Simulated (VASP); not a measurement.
# CaPdF4 (I4/mcm) in VASP: single point with LDA

Aim: the single point of CaPdF4 with LDA.

All numbers are computed with VASP 6.6.1; they aren't measurements. Logs are shortened: lines on timing, memory, paths and dates and some standing lists are left out, and cuts for length are marked.

**1. The cell of the first run**

It takes space group I4/mcm (No. 140, tetragonal). The conventional cell has a = 5.424 Å, b = 5.424 Å, c = 10.287 Å, α = 90.00°, β = 90.00°, γ = 90.00°. Ca (site symmetry 422) has 8 F at 2.31 Å within 3.1 Å. Within 2.6 Å of Pd (site symmetry mmm) lie 4 F at 1.96 Å. Within 2.6 Å of F (site symmetry m) lie 1 Pd at 1.96 Å and 2 Ca at 2.31 Å and 1 F at 2.58 Å.

**2. Single point, LDA**

File INCAR:

```
ALGO = Normal ; EDIFF = 1E-6
ENCUT = 520 ; ISIF = 2
ISMEAR = -1 ; LASPH = True
LCHARG = True ; LELF = True
LREAL = False ; LVHAR = True
LWAVE = False ; NBANDS = 60
NELM = 60 ; PREC = Accurate
SIGMA = 0.01
```

File KPOINTS:

```
k-points
0
Gamma
  7 7 7
```

File POSCAR:

```
CaPdF4
1.0
   -2.7121071116      2.7121071116      5.1436606015
    2.7121071116     -2.7121071116      5.1436606015
    2.7121071116      2.7121071116     -5.1436606015
Ca Pd F
2 2 8
Direct
    0.7500000000      0.7500000000      0.0000000000
    0.2500000000      0.2500000000      0.0000000000
    0.0000000000      0.5000000000      0.5000000000
    0.5000000000      0.0000000000      0.5000000000
    0.9601152308      0.4601152308      0.1464190658
    0.6863038350      0.1863038350      0.1464190658
    0.0398847692      0.5398847692      0.8535809342
    0.5398847692      0.6863038350      0.5000000000
    0.3136961650      0.8136961650      0.8535809342
    0.8136961650      0.9601152308      0.5000000000
    0.4601152308      0.3136961650      0.5000000000
    0.1863038350      0.0398847692      0.5000000000
```

Potentials or basis: VASP PAW LDA potentials, release 64 (Ca_sv, Pd, F).

Command:

```
> cat potpaw_LDA.64/Ca_sv/POTCAR potpaw_LDA.64/Pd/POTCAR potpaw_LDA.64/F/POTCAR > POTCAR
> mpirun -np 1 vasp_std > vasp.out
```

OUTCAR:

```text
EDIFF = 1E-6
   ENCUT = 520
   ISIF = 2
   ISMEAR = -1
   LASPH = True
   LREAL = False
   NELM = 60
   PREC = Accurate

 ion  position               nearest neighbor table
   1  0.750  0.750  0.000-   6 2.31   9 2.31  12 2.31  11 2.31   8 2.31  10 2.31   7 2.31   5 2.31

   2  0.250  0.250  0.000-   6 2.31   9 2.31   8 2.31  10 2.31  11 2.31  12 2.31   7 2.31   5 2.31

   3  0.000  0.500  0.500-   5 1.96   7 1.96   6 1.96   9 1.96
   4  0.500  0.000  0.500-   8 1.96  10 1.96  11 1.96  12 1.96
   5  0.960  0.460  0.146-   3 1.96   2 2.31   1 2.31
   6  0.686  0.186  0.146-   3 1.96   2 2.31   1 2.31
   7  0.040  0.540  0.854-   3 1.96   2 2.31   1 2.31
   8  0.540  0.686  0.500-   4 1.96   2 2.31   1 2.31
   9  0.314  0.814  0.854-   3 1.96   2 2.31   1 2.31
  10  0.814  0.960  0.500-   4 1.96   2 2.31   1 2.31
  11  0.460  0.314  0.500-   4 1.96   1 2.31   2 2.31
  12  0.186  0.040  0.500-   4 1.96   1 2.31   2 2.31

  LATTYP: Found a body centered tetragonal cell.
 ALAT       =     5.4242142232
 C/A-ratio  =     1.8965551100

  Lattice vectors:

 A1 = (  -2.7121071116,   2.7121071116,   5.1436606015)
 A2 = (   2.7121071116,  -2.7121071116,   5.1436606015)
 A3 = (   2.7121071116,   2.7121071116,  -5.1436606015)

Analysis of symmetry for initial positions (statically):
=====================================================================
 Subroutine PRICEL returns:
 Original cell was already a primitive cell.

 Routine SETGRP: Setting up the symmetry group for a
 body centered tetragonal supercell.

 Subroutine GETGRP returns: Found 16 space group operations
 (whereof  8 operations were pure point group operations)
 out of a pool of 16 trial point group operations.

The static configuration has the point symmetry C_4h.
 The point group associated with its full space group is D_4h.

Analysis of symmetry for dynamics (positions and initial velocities):
=====================================================================
 Subroutine PRICEL returns:
 Original cell was already a primitive cell.

 Routine SETGRP: Setting up the symmetry group for a
 body centered tetragonal supercell.

 Subroutine GETGRP returns: Found 16 space group operations
 (whereof  8 operations were pure point group operations)
 out of a pool of 16 trial point group operations.

The dynamic configuration has the point symmetry C_4h.
 The point group associated with its full space group is D_4h.

 Subroutine INISYM returns: Found 16 space group operations
 (whereof  8 operations are pure point group operations),
 and found     1 'primitive' translations

----------------------------------------------------------------------------------------

                                     Primitive cell

  volume of cell :     151.3373

  direct lattice vectors                    reciprocal lattice vectors
    -2.712107112  2.712107112  5.143660601     0.000000000  0.184358500  0.097207036
     2.712107112 -2.712107112  5.143660601     0.184358500  0.000000000  0.097207036
     2.712107112  2.712107112 -5.143660601     0.184358500  0.184358500  0.000000000

  length of vectors
     6.416252360  6.416252360  6.416252360     0.208416085  0.208416085  0.260722292

  position of ions in fractional coordinates (direct lattice)
     0.750000000  0.750000000  0.000000000
     0.250000000  0.250000000  0.000000000
     0.000000000  0.500000000  0.500000000
     0.500000000  0.000000000  0.500000000
     0.960115231  0.460115231  0.146419066
     0.686303835  0.186303835  0.146419066
     0.039884769  0.539884769  0.853580934
     0.539884769  0.686303835  0.500000000
     0.313696165  0.813696165  0.853580934
     0.813696165  0.960115231  0.500000000
     0.460115231  0.313696165  0.500000000
     0.186303835  0.039884769  0.500000000

  ion indices of the primitive-cell ions
   primitive index   ion index
                 1           1
                 2           2
                 3           3
                 4           4
                 5           5
                 6           6
                 7           7
                 8           8
                 9           9
                10          10
                11          11
                12          12

----------------------------------------------------------------------------------------

 KPOINTS: k-points

Automatic generation of k-mesh.
 Grid dimensions read from file:
 generate k-points for:    7    7    7

 Generating k-lattice:

  Cartesian coordinates                     Fractional coordinates (reciprocal lattice)
     0.000000000  0.026336929  0.013886719     0.142857143  0.000000000  0.000000000
     0.026336929  0.000000000  0.013886719     0.000000000  0.142857143  0.000000000
     0.026336929  0.026336929  0.000000000     0.000000000  0.000000000  0.142857143

  Length of vectors
     0.029773726  0.029773726  0.037246042

  Shift w.r.t. Gamma in fractional coordinates (k-lattice)
     0.000000000  0.000000000  0.000000000

 Subroutine IBZKPT returns following result:
 ===========================================

 Found     40 irreducible k-points:

 Following reciprocal coordinates:
            Coordinates               Weight
  0.000000  0.000000  0.000000      1.000000
  0.142857  0.000000  0.000000      8.000000
  0.285714  0.000000  0.000000      8.000000
  0.428571 -0.000000  0.000000      8.000000
  0.142857  0.142857  0.000000      8.000000
  0.285714  0.142857  0.000000     16.000000
[... 16 lines left out ...]
 -0.142857  0.285714  0.142857      8.000000
 -0.428571  0.428571  0.142857      8.000000
 [... further k-points ...]
   k-points           NKPTS =     40   k-points in BZ     NKDIM =     40   number of bands    NBANDS=     60
   number of dos      NEDOS =    301   number of ions     NIONS =     12
   total plane-waves  NPLWV = 110592
   dimension x,y,z NGX =    48 NGY =   48 NGZ =   48
   dimension x,y,z NGXF=    96 NGYF=   96 NGZF=   96
   ions per type =               2   2   8
   NGX,Y,Z   is equivalent  to a cutoff of  12.44, 12.44, 12.44 a.u.
   NGXF,Y,Z  is equivalent  to a cutoff of  24.87, 24.87, 24.87 a.u.
 SYSTEM =  unknown system
   PREC   = accura    normal or accurate (medium, high low for compatibility)
   ISTART =      0    job   : 0-new  1-cont  2-samecut
   ICHARG =      2    charge: 1-file 2-atom 10-const
   ISPIN  =      1    spin polarized calculation?
   LNONCOLLINEAR =      F non collinear calculations
   LSORBIT =      F    spin-orbit coupling
   LASPH  =      T    aspherical Exc in radial PAW
   ENCUT  =  520.0 eV  38.22 Ry    6.18 a.u.  11.93 11.93 11.93*2*pi/ulx,y,z
   NELM   =     60;   NELMIN=  2; NELMDL= -5     # of ELM steps
   EDIFF  = 0.1E-05   stopping-criterion for ELM
   LREAL  =      F    real-space projection
[... 7 lines left out ...]
   TEBEG  =    0.0;   TEEND  =   0.0 temperature during run
   PSTRESS=    0.0 pullay stress
   NELECT =      96.0000    total number of electrons
   NUPDOWN=      -1.0000    fix difference up-down
   EMIN   =  10.00;   EMAX   =-10.00  energy-range for DOS
   EFERMI =   0.00;   METHOD = LEGACY
   ISMEAR =    -1;   SIGMA  =   0.01  broadening in eV -4-tet -1-fermi 0-gaus
   EFERMI_NEDOS =   21; number of points for ismear=-14 and -15
   IALGO  =     38    algorithm
   IMIX   =      4    mixing-type and parameters
     AMIX     =   0.40;   BMIX     =  1.00
     AMIX_MAG =   1.60;   BMIX_MAG =  1.00
  volume/ion in A,a.u.               =      12.61        85.11
  Fermi-wavevector in a.u.,A,eV,Ry     =   1.406641  2.658166 26.921014  1.978639
  Thomas-Fermi vector in A             =   2.528981
   LORBIT       =      0    0 simple, 1 ext, 2 COOP (PROOUT), +10 PAW based schemes
   GGA     = CA    functional components
   LHFCALC =     F    Hartree Fock is set to
   AEXX    =    0.0000 exact exchange contribution
   IVDW    =     0    specifies the selected vdW correction
   LEPSILON=     F    determine dielectric tensor
   LRPA    =     F    only Hartree local field effects (RPA)
 non-spin polarized calculation
  energy-cutoff  :      520.00
  volume of cell :      151.34
 maximum number of plane-waves:      4094
   NGX = 23   NGY = 23   NGZ = 23

 number of electron      96.0000032 magnetization

 Free energy of the ion-electron system (eV)
  ---------------------------------------------------
  ext. energy  EPLUGINS =         0.00000000
  ---------------------------------------------------
  free energy    TOTEN  =       -67.04357424 eV

  energy without entropy =      -67.04357424  energy(sigma->0) =      -67.04357424

 E-fermi :   2.7354     XC(G=0): -11.0147

 val. band max:        2.5044686645   @ k =  -0.4286   0.4286   0.0000
 cond. band min:       3.5678075927   @ k =  -0.4286   0.4286   0.0000
 fundamental gap:      1.0633389282
 Fermi energy:         2.7354407317

 k-point     1 :       0.0000    0.0000    0.0000
  band No.  band energies     occupation
      1     -35.6389      2.00000
      2     -35.6063      2.00000
      3     -20.7297      2.00000
      4     -20.6525      2.00000
      5     -20.6525      2.00000
      6     -20.4709      2.00000
[... 52 lines left out ...]
     59      10.3756      0.00000
     60      10.5697      0.00000

 k-point     2 :       0.1429    0.0000    0.0000
  band No.  band energies     occupation
      1     -35.6372      2.00000
      2     -35.6079      2.00000
      3     -20.7340      2.00000
      4     -20.6436      2.00000
      5     -20.6305      2.00000
      6     -20.4486      2.00000
[... 52 lines left out ...]
     59      10.3563      0.00000
     60      10.4763      0.00000

 k-point     3 :       0.2857    0.0000    0.0000
  band No.  band energies     occupation
      1     -35.6326      2.00000
      2     -35.6124      2.00000
      3     -20.7303      2.00000
      4     -20.6348      2.00000
      5     -20.5667      2.00000
      6     -20.3994      2.00000
[... 1312 lines left out ...]
     59      10.2371      0.00000
     60      10.4172      0.00000

 k-point    24 :      -0.4286    0.4286    0.1429
  band No.  band energies     occupation
      1     -35.6246      2.00000
      2     -35.6202      2.00000
      3     -20.8259      2.00000
      4     -20.6148      2.00000
      5     -20.4478      2.00000
      6     -20.3134      2.00000
[... 52 lines left out ...]
     59      10.2071      0.00000
     60      10.3781      0.00000

 [... further k-points ...]
[... 5 lines left out ...]
  --------------------------------------------------------------------------------------
  -------------------------------------------------------------------------------------
  Total        0.3297147      0.3297147      0.4356408      0.0000000     -0.0000000      0.0000000
  in kB        3.4906231      3.4906231      4.6120409      0.0000000     -0.0000000      0.0000000
  external PRESSURE =       3.8644290 kB  Pullay stress =       0.0000000 kB

 VOLUME and BASIS-vectors are now :
 -----------------------------------------------------------------------------
  energy-cutoff  :      520.00
  volume of cell :      151.34
      direct lattice vectors                 reciprocal lattice vectors
    -2.712107112  2.712107112  5.143660601     0.000000000  0.184358500  0.097207036
     2.712107112 -2.712107112  5.143660601     0.184358500  0.000000000  0.097207036
     2.712107112  2.712107112 -5.143660601     0.184358500  0.184358500  0.000000000

 POSITION                                       TOTAL-FORCE (eV/Angst)
 -----------------------------------------------------------------------------------
      0.00000      0.00000      7.71549        -0.000000      0.000000      0.000000
      0.00000      0.00000      2.57183        -0.000000      0.000000      0.000000
      2.71211      0.00000      0.00000        -0.000000      0.000000      0.000000
      0.00000      2.71211      0.00000        -0.000000      0.000000      0.000000
     -0.95895      1.75316      6.55205        -0.014108     -0.014108      0.006625
     -0.95895      1.75316      3.73527        -0.014108     -0.014108     -0.006625
      3.67106      0.95895     -1.40839         0.014108      0.014108     -0.006625
      1.75316      0.95895      3.73527        -0.014108      0.014108     -0.006625
      3.67106      0.95895      1.40839         0.014108      0.014108      0.006625
      1.75316      0.95895      6.55205        -0.014108      0.014108      0.006625
      0.95895      1.75316      1.40839         0.014108     -0.014108      0.006625
      0.95895      1.75316     -1.40839         0.014108     -0.014108     -0.006625
 -----------------------------------------------------------------------------------
    total drift:                               -0.000000      0.000000      0.000000

  FREE ENERGIE OF THE ION-ELECTRON SYSTEM (eV)
  ---------------------------------------------------
  free  energy   TOTEN  =       -67.0435742430 eV

  energy  without entropy=      -67.0435742430  energy(sigma->0) =      -67.04357424
```

It took 6.9 min on 1 thread of AMD EPYC 7R13 (Zen 3), shared host; peak memory 0.41 GiB.

What came out:

```yaml
Free_energy: -67.0436 eV
Pressure: 0.4 GPa
Largest_force: 0.021 eV/Å
Band_gap_on_the_k_mesh: 1.06 eV
```

Forces on the atoms (eV/Å):
```
Ca   0.000  0.000  0.000
Ca   0.000  0.000  0.000
Pd   0.000  0.000  0.000
Pd   0.000  0.000  0.000
F   -0.014 -0.014  0.007
F   -0.014 -0.014 -0.007
F    0.014  0.014 -0.007
F   -0.014  0.014 -0.007
F    0.014  0.014  0.007
F   -0.014  0.014  0.007
F    0.014 -0.014  0.007
F    0.014 -0.014 -0.007
```

Levels at points of the mesh, in eV from the valence-band top:
| k point | band 45 | band 46 | band 47 | band 48 | band 49 | band 50 | band 51 | band 52 |
| --- | --- | --- | --- | --- | --- | --- | --- | --- |
| (0.00, 0.00, 0.00) | -0.63 | -0.63 | -0.16 | -0.12 | 1.28 | 1.28 | 3.90 | 6.34 |

A k mesh can miss the band edges.
